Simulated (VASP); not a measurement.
# A single sheet of CdI2: relaxation and electronic structure

Aim: model a single sheet of CdI2 by a slab and find how far its highest filled level lies below the vacuum.

Main program and level: VASP 6.6.1; PBEsol; plane waves and PAW (I, Cd).

## (1) Starting point

The cell holds 3 atoms: 2 I and 1 Cd. Its edges and angles: a = 4.289 Å, b = 4.289 Å, c = 18.437 Å, α = 90.0°, β = 90.0°, γ = 120.0°. It derives from CdI2. 1 sheet cut from a layered arrangement of the crystal. Vacuum lies along c.

Coordinates:

```
I Cd
1.0
     4.28870    0.00000    0.00000
    -2.14435    3.71413    0.00000
     0.00000    0.00000   18.43652
I Cd
2 1
Cartesian
  0.0000 2.4761 10.9365
  0.0000 0.0000 7.5000
  2.1444 1.2380 9.2199
```

## (2) Surface relaxation

All atoms relax at the fixed cell.

File INCAR:

```
SYSTEM = CdI2
PREC = Normal
ENCUT = 300
EDIFF = 1E-05
NELM = 120
ISMEAR = 0
SIGMA = 0.05
LREAL = .FALSE.
ALGO = Fast
GGA = PS
NBANDS = 19
LORBIT = 11
LWAVE = .FALSE.
LCHARG = .FALSE.
KPAR = 2
IBRION = 2
NSW = 40
ISIF = 2
EDIFFG = -0.03
POTIM = 0.4
MAXMIX = 40
IDIPOL = 3
LDIPOL = .TRUE.
DIPOL = 0.5 0.5 0.5
```

File POSCAR:

```
CdI2
1.0
    4.2887031760      0.0000000000      0.0000000000
   -2.1443515880      3.7141258990      0.0000000000
    0.0000000000      0.0000000000     18.4365180971
I Cd
2 1
Direct
    0.3333333330      0.6666666670      0.5931986740
    0.0000000000      0.0000000000      0.4068013260
    0.6666666670      0.3333333330      0.5000885300
```

File KPOINTS:

```
Automatic mesh
0
Gamma
9 9 1
0 0 0
```

Potentials, in the order of the species: I and Cd (PBE family, release 64).

Started as:

```console
$ mpirun -np 2 vasp_std
```

Output:

```text
[banner, memory and clock lines left out]
running    2 mpi-ranks, on    1 nodes
 distrk:  each k-point on    1 cores,    2 groups
 distr:  one band on    1 cores,    1 groups

 POSCAR found type information on POSCAR I Cd
 POSCAR found :  2 types and       3 ions
|                                                                             |
|               ----> ADVICE to this user running VASP <----                  |
|                                                                             |
|     You enforced a specific xc type in the INCAR file but a different       |
|     [... a line on the potential file left out ...]
|     I HOPE YOU KNOW WHAT YOU ARE DOING!                                     |
|                                                                             |

 LDA part: xc-table for (Slater+PW92), standard interpolation
 POSCAR, INCAR and KPOINTS ok, starting setup
 FFT: planning ... GRIDC
 FFT: planning ... GRID_SOFT
 FFT: planning ... GRID
 WAVECAR not read
 entering main loop
       N       E                     dE             d eps       ncg     rms          rms(c)
DAV:   1     0.162471749315E+03    0.16247E+03   -0.69669E+03   456   0.654E+02
DAV:   2     0.692003531054E+01   -0.15555E+03   -0.15174E+03   624   0.185E+02
DAV:   3    -0.633565950702E+01   -0.13256E+02   -0.13211E+02   529   0.629E+01
DAV:   4    -0.668314863942E+01   -0.34749E+00   -0.34740E+00   679   0.991E+00
DAV:   5    -0.668574357438E+01   -0.25949E-02   -0.25948E-02   588   0.874E-01    0.596E+00
RMM:   6    -0.636588285793E+01    0.31986E+00   -0.57721E-01   456   0.435E+00    0.499E+00
RMM:   7    -0.633575430252E+01    0.30129E-01   -0.19464E-01   456   0.188E+00    0.163E+00
RMM:   8    -0.633170205168E+01    0.40523E-02   -0.14351E-02   456   0.891E-01    0.307E-01
RMM:   9    -0.633158873573E+01    0.11332E-03   -0.22012E-03   456   0.268E-01    0.955E-02
RMM:  10    -0.633166471616E+01   -0.75980E-04   -0.23550E-04   477   0.989E-02    0.247E-02
RMM:  11    -0.633171926720E+01   -0.54551E-04   -0.45731E-05   367   0.476E-02    0.123E-02
RMM:  12    -0.633176410469E+01   -0.44837E-04   -0.99914E-06   309   0.192E-02    0.599E-03
RMM:  13    -0.633180337563E+01   -0.39271E-04   -0.39436E-06   299   0.111E-02    0.366E-03
RMM:  14    -0.633181353380E+01   -0.10158E-04   -0.11286E-06   226   0.629E-03    0.258E-03
RMM:  15    -0.633184110010E+01   -0.27566E-04   -0.26664E-06   268   0.693E-03    0.218E-03
RMM:  16    -0.633184218005E+01   -0.10800E-05   -0.25595E-07   158   0.379E-03
   1 F= -.63318422E+01 E0= -.63318422E+01  d E =-.633184E+01
 curvature:   0.00 expect dE= 0.000E+00 dE for cont linesearch  0.000E+00
 trial: gam= 0.00000 g(F)=  0.294E-02 g(S)=  0.000E+00 ort = 0.000E+00 (trialstep = 0.100E+01)
 search vector abs. value=  0.294E-02
 bond charge predicted
       N       E                     dE             d eps       ncg     rms          rms(c)
DAV:   1    -0.633421827711E+01   -0.23772E-02   -0.88620E-02   513   0.125E+00    0.142E-01
RMM:   2    -0.633463551866E+01   -0.41724E-03   -0.48045E-03   456   0.418E-01    0.138E-01
RMM:   3    -0.633450630362E+01    0.12922E-03   -0.11535E-03   456   0.275E-01    0.549E-02
RMM:   4    -0.633452200179E+01   -0.15698E-04   -0.10889E-04   438   0.628E-02    0.392E-02
RMM:   5    -0.633453166258E+01   -0.96608E-05   -0.21868E-05   331   0.314E-02
   2 F= -.63345317E+01 E0= -.63345317E+01  d E =-.268948E-02
[...]
3 F= -.63394403E+01 E0= -.63394403E+01  d E =-.759814E-02
 curvature:  -2.41 expect dE=-0.509E-03 dE for cont linesearch -0.501E-03
 ZBRENT: extrapolating
 opt :   5.4579  next Energy=    -6.340009 (dE=-0.817E-02)
 bond charge predicted
       N       E                     dE             d eps       ncg     rms          rms(c)
DAV:   1    -0.633937229901E+01    0.64166E-04   -0.18784E-01   495   0.183E+00    0.197E-01
RMM:   2    -0.633996695958E+01   -0.59466E-03   -0.63714E-03   455   0.395E-01    0.212E-02
RMM:   3    -0.634003107347E+01   -0.64114E-04   -0.62013E-04   407   0.160E-01    0.225E-02
RMM:   4    -0.634004554794E+01   -0.14474E-04   -0.15023E-04   405   0.793E-02    0.351E-02
RMM:   5    -0.634004820401E+01   -0.26561E-05   -0.36060E-05   354   0.375E-02
   4 F= -.63400482E+01 E0= -.63400482E+01  d E =-.820602E-02
 curvature:  -2.74 expect dE=-0.184E-04 dE for cont linesearch -0.298E-05
 trial: gam= 0.02150 g(F)=  0.670E-05 g(S)=  0.000E+00 ort =-0.564E-04 (trialstep = 0.189E+01)
 search vector abs. value=  0.563E-05
 reached required accuracy - stopping structural energy minimisation
```

It took 17 s on 2 MPI ranks of AMD EPYC 7R43, shared host; peak memory 0.3 GiB; 32 s of CPU time.

Lines that name or quote the potential files are left out of all logs, and their timing lines are given in words.

OUTCAR, selected parts (step 2):

```text
ion  position               nearest neighbor table
   1  0.333  0.667  0.593-   3 3.01   3 3.01   3 3.01
   2  0.000  0.000  0.407-   3 3.01   3 3.01   3 3.01
   3  0.667  0.333  0.500-   1 3.01   1 3.01   1 3.01   2 3.01   2 3.01   2 3.01

  LATTYP: Found a hexagonal cell.
 ALAT       =     4.2887031760
 C/A-ratio  =     4.2988561671

 Subroutine GETGRP returns: Found  6 space group operations
 (whereof  6 operations were pure point group operations)

The static configuration has the point symmetry C_3v.

 Found     12 irreducible k-points:

   k-points           NKPTS =     12   k-points in BZ     NKDIM =     12   number of bands    NBANDS=     19

   dimension x,y,z NGX =    18 NGY =   18 NGZ =   80
   dimension x,y,z NGXF=    36 NGYF=   36 NGZF=  160

   ENCUT  =  300.0 eV  22.05 Ry    4.70 a.u.   6.06  6.06 26.04*2*pi/ulx,y,z

   NELECT =      26.0000    total number of electrons

 k-points in reciprocal lattice and weights: Automatic mesh
   0.00000000  0.00000000  0.00000000       0.012
   0.11111111 -0.00000000  0.00000000       0.074
   0.22222222  0.00000000  0.00000000       0.074
   0.33333333  0.00000000  0.00000000       0.074
   0.44444444  0.00000000  0.00000000       0.074
   0.11111111  0.11111111  0.00000000       0.074
   0.22222222  0.11111111  0.00000000       0.148
   0.33333333  0.11111111  0.00000000       0.148
   0.44444444  0.11111111  0.00000000       0.074
   0.22222222  0.22222222  0.00000000       0.074
   0.33333333  0.22222222  0.00000000       0.148
   0.33333333  0.33333333  0.00000000       0.025

 dipolmoment           0.000000      0.000000      0.000601 electrons x Angstroem

 average (electrostatic) potential at core
       1 -97.8985       2 -97.9058       3 -43.7959

 E-fermi :  -3.1360

 k-point     1 :       0.0000    0.0000    0.0000
  band No.  band energies     occupation
    ...
      9      -4.1158      2.00000
     10      -3.7155      2.00000
     11      -3.7155      2.00000
     12      -3.4288      2.00000
     13      -3.4288      2.00000
     14      -0.5719      0.00000
     15       0.9647      0.00000
     16       2.6351      0.00000
     17       2.7202      0.00000
     18       2.7542      0.00000
    ...

 k-point     2 :       0.1111   -0.0000    0.0000
  band No.  band energies     occupation
    ...
      9      -4.2442      2.00000
     10      -4.0464      2.00000
     11      -3.8988      2.00000
     12      -3.7559      2.00000
     13      -3.4088      2.00000
     14      -0.2416      0.00000
     15       1.4204      0.00000
     16       2.2654      0.00000
     17       2.7878      0.00000
     18       2.9632      0.00000
    ...

 k-point     3 :       0.2222    0.0000    0.0000
  band No.  band energies     occupation
    ...
      9      -5.0997      2.00000
     10      -4.3964      2.00000
     11      -4.2482      2.00000
     12      -3.9372      2.00000
     13      -3.4444      2.00000
     14      -0.0961      0.00000
     15       1.6902      0.00000
     16       2.7154      0.00000
     17       2.9868      0.00000
     18       3.3715      0.00000
    ...

  Total       -0.5327517     -0.5327517      0.0079765      0.0000000      0.0000000      0.0000000
  in kB       -2.9065239     -2.9065239      0.0435174      0.0000000      0.0000000      0.0000000
  external PRESSURE =      -1.9231768 kB  Pullay stress =       0.0000000 kB

  energy-cutoff  :      300.00
  volume of cell :      293.67
      direct lattice vectors                 reciprocal lattice vectors
     4.288703176  0.000000000  0.000000000     0.233170718  0.134621177  0.000000000
    -2.144351588  3.714125899  0.000000000     0.000000000  0.269242354  0.000000000
     0.000000000  0.000000000 18.436518097     0.000000000  0.000000000  0.054240177

 POSITION                                       TOTAL-FORCE (eV/Angst)
 -----------------------------------------------------------------------------------
     -0.00000      2.47608     10.89650         0.000000      0.000000     -0.001644
      0.00000      0.00000      7.54209        -0.000000      0.000000     -0.008386
      2.14435      1.23804      9.21781         0.000000     -0.000000      0.010030
 -----------------------------------------------------------------------------------
    total drift:                                0.000000     -0.000000      0.001520

  FREE ENERGIE OF THE ION-ELECTRON SYSTEM (eV)
  ---------------------------------------------------
  free  energy   TOTEN  =        -6.3400482040 eV

  energy  without entropy=       -6.3400482040  energy(sigma->0) =       -6.34004820

 reached required accuracy - stopping structural energy minimisation

 vacuum level on the upper side and lower side of the slab         2.954         2.948

 total charge
# of ion       s       p       d       tot
------------------------------------------
    1        1.512   2.759   0.013   4.284
    2        1.512   2.759   0.013   4.285
    3        0.388   0.245   9.544  10.177
--------------------------------------------------
tot          3.411   5.764   9.571  18.746

[... 3 further parts left out ...]
```

The gap is read on the k-mesh alone, so it is an upper bound where the band edges lie off the mesh. The PAW data sets were made with PBE, which is usual practice but a small mismatch for other functionals. The run keeps the 6 symmetry operations of its start, so it cannot find a distortion of lower symmetry.

Step by step:

```csv
step,energy less that of the first step (eV),largest force (eV/Å)
1,0.0000,0.1998
2,-0.0027,0.1615
3,-0.0076,0.0545
4,-0.0082,0.0100
```

The atoms that moved most (Å):

```csv
atom,dx,dy,dz,length
I2,0.000,0.000,0.042,0.042
I1,0.000,0.000,-0.040,0.040
```

The relaxed structure:

```cif
data_structure
_symmetry_space_group_name_H-M 'P 1'
_symmetry_Int_Tables_number 1
_cell_length_a 4.2887
_cell_length_b 4.2887
_cell_length_c 18.4365
_cell_angle_alpha 90.000
_cell_angle_beta 90.000
_cell_angle_gamma 120.000
_cell_volume 293.67
loop_
_atom_site_label
_atom_site_type_symbol
_atom_site_fract_x
_atom_site_fract_y
_atom_site_fract_z
_atom_site_occupancy
I1 I 0.33333 0.66667 0.59103 1
I2 I 0.00000 0.00000 0.40908 1
Cd3 Cd 0.66667 0.33333 0.49998 1
```

This step gave:

| Quantity | Value |
| --- | --- |
| electronic cycles | 32 |
| electrons | 26 |
| free energy (TOTEN) | -6.340 eV |
| Fermi energy | -3.136 eV |
| metallic | no |
| dipole moment | 0, 0, 6.01e-4 e·Å |
| gap on the k-mesh | 2.544 eV |
| least direct gap on the k-mesh | 2.705 eV |

The run ended after 4 ionic steps, 0.008 eV below its first step, once the forces on the free atoms met EDIFFG = -0.03.

[end of part 1 of 3]

[Lines on the potential files, build, host, timing and source positions are cut from VASP's logs without a mark.]

[Logs are printed without paths, hosts, clocks, repeated set-up lines and the standing remarks that a program may print on its own settings, such as how far it seeks lower states.]

[Hosts, paths, dates, database ids (printed as entryN), source tags and the programs' standing remarks are cut or masked in the printed files.]

[Runs that stopped without an error message from VASP are left out.]

[In band tables of VASP the shares of atoms and orbitals are scaled to a sum of 1 inside the atoms' spheres.]
